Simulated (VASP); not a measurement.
Here is a VASP 6.6.1 calculation.

Contents of INCAR:

```
SYSTEM = Zr2N
PREC = Accurate
ENCUT = 600
EDIFF = 1E-6
ISMEAR = 0
SIGMA = 0.05
LREAL = .False.
LASPH = .True.
NELM = 80
ALGO = Normal
ISIF = 3
LWAVE = .False.
LCHARG = .False.
GGA = RP
IBRION = 2
NSW = 60
EDIFFG = -0.02
```

The input KPOINTS:

```
Automatic mesh
0
Gamma
  5 5 8
  0 0 0
```

The input POSCAR:

```
Zr2N
1.0
    5.4130027300      0.0000000000      0.0000000000
    0.0000000000      5.4130027300      0.0000000000
    0.0000000000      0.0000000000      3.3077891900
Zr N
4 2
Direct
    0.2910436500      0.2968478000      0.0055674100
    0.6987927300      0.7045968800      0.0055674100
    0.7910436500      0.2045968800      0.5055674100
    0.1987927300      0.7968478000      0.5055674100
    0.0101636200      0.9985553300      0.9888651900
    0.5101636200      0.4985553300      0.4888651900
```

Potentials or basis: VASP PAW PBE potentials, release 64 (Zr_sv, N).

Run with:

```bash
$ cat potpaw_PBE.64/Zr_sv/POTCAR potpaw_PBE.64/N/POTCAR > POTCAR
$ mpirun -np 1 vasp_std > vasp.out
```

Estimate the space group after relaxing (to 0.05 Å).

P4_2/mnm (No. 136).

Estimate the relaxed volume.

16.47 Å³/atom.

Forces in eV/Å, atoms in the order of the input:
```
Zr  -0.005 -0.007  0.002
Zr  -0.001 -0.002  0.006
Zr  -0.004  0.005  0.001
Zr  -0.006  0.006  0.006
N    0.007  0.001 -0.007
N    0.008 -0.004 -0.008
```

Caveat: the PAW data sets were made with another functional, which shifts forces and pressure a little.

The RPBE cell relaxation behind this (6 atoms in its input) took 24 min of wall time on one MPI rank of AMD EPYC 9R45 (Zen 5). The host was shared with other jobs, which can slow a run.
